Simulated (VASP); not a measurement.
Here is a VASP 6.6.1 calculation.

The input INCAR:

```
SYSTEM = GaIr
PREC = Accurate
ENCUT = 520
EDIFF = 1E-6
ISMEAR = -1
SIGMA = 0.05
LREAL = .False.
LASPH = .True.
NELM = 100
ALGO = Normal
ISIF = 2
LWAVE = .False.
LCHARG = .True.
GGA = PS
LELF = .True.
LVHAR = .True.
NBANDS = 18
```

KPOINTS

```
Automatic mesh
0
Gamma
  12 12 12
  0 0 0
```

The input POSCAR:

```
GaIr
1.0
    2.9439200000      0.0000000000      0.0000000000
    0.0000000000      2.9439200000      0.0000000000
    0.0000000000      0.0000000000      3.0040000000
Ga Ir
1 1
Direct
    0.0000000000      0.0000000000      0.0000000000
    0.5000000000      0.5000000000      0.5000000000
```

Potentials or basis: VASP PAW PBE potentials, release 64 (Ga_d, Ir).

Run with:

```console
$ cat potpaw_PBE.64/Ga_d/POTCAR potpaw_PBE.64/Ir/POTCAR > POTCAR
$ mpirun -np 1 vasp_std > vasp.out
```

Problem. Predict the pressure.

Solution. 16.5 GPa.

Problem. Estimate the band gap on the k mesh.

Solution. Zero (bands 11 and 12 overlap by 0.80 eV).

Stress tensor (GPa, compression positive):
```
16.65  0.00  0.00
 0.00 16.65  0.00
 0.00  0.00 16.14
```

Caveat: the cell differs from its parent crystal (equal xx and yy strain of -2 %); the cell stands under pressure; the PAW data sets were made with another functional, which shifts forces and pressure a little; spin-orbit coupling is left out, which moves the levels of the heavy elements.

Time and hardware: the PBEsol single point behind this (2 atoms in its input) took 49 s of wall time on one MPI rank of Intel Xeon 6975P-C (Granite Rapids). The host was shared with other jobs, which can slow a run.
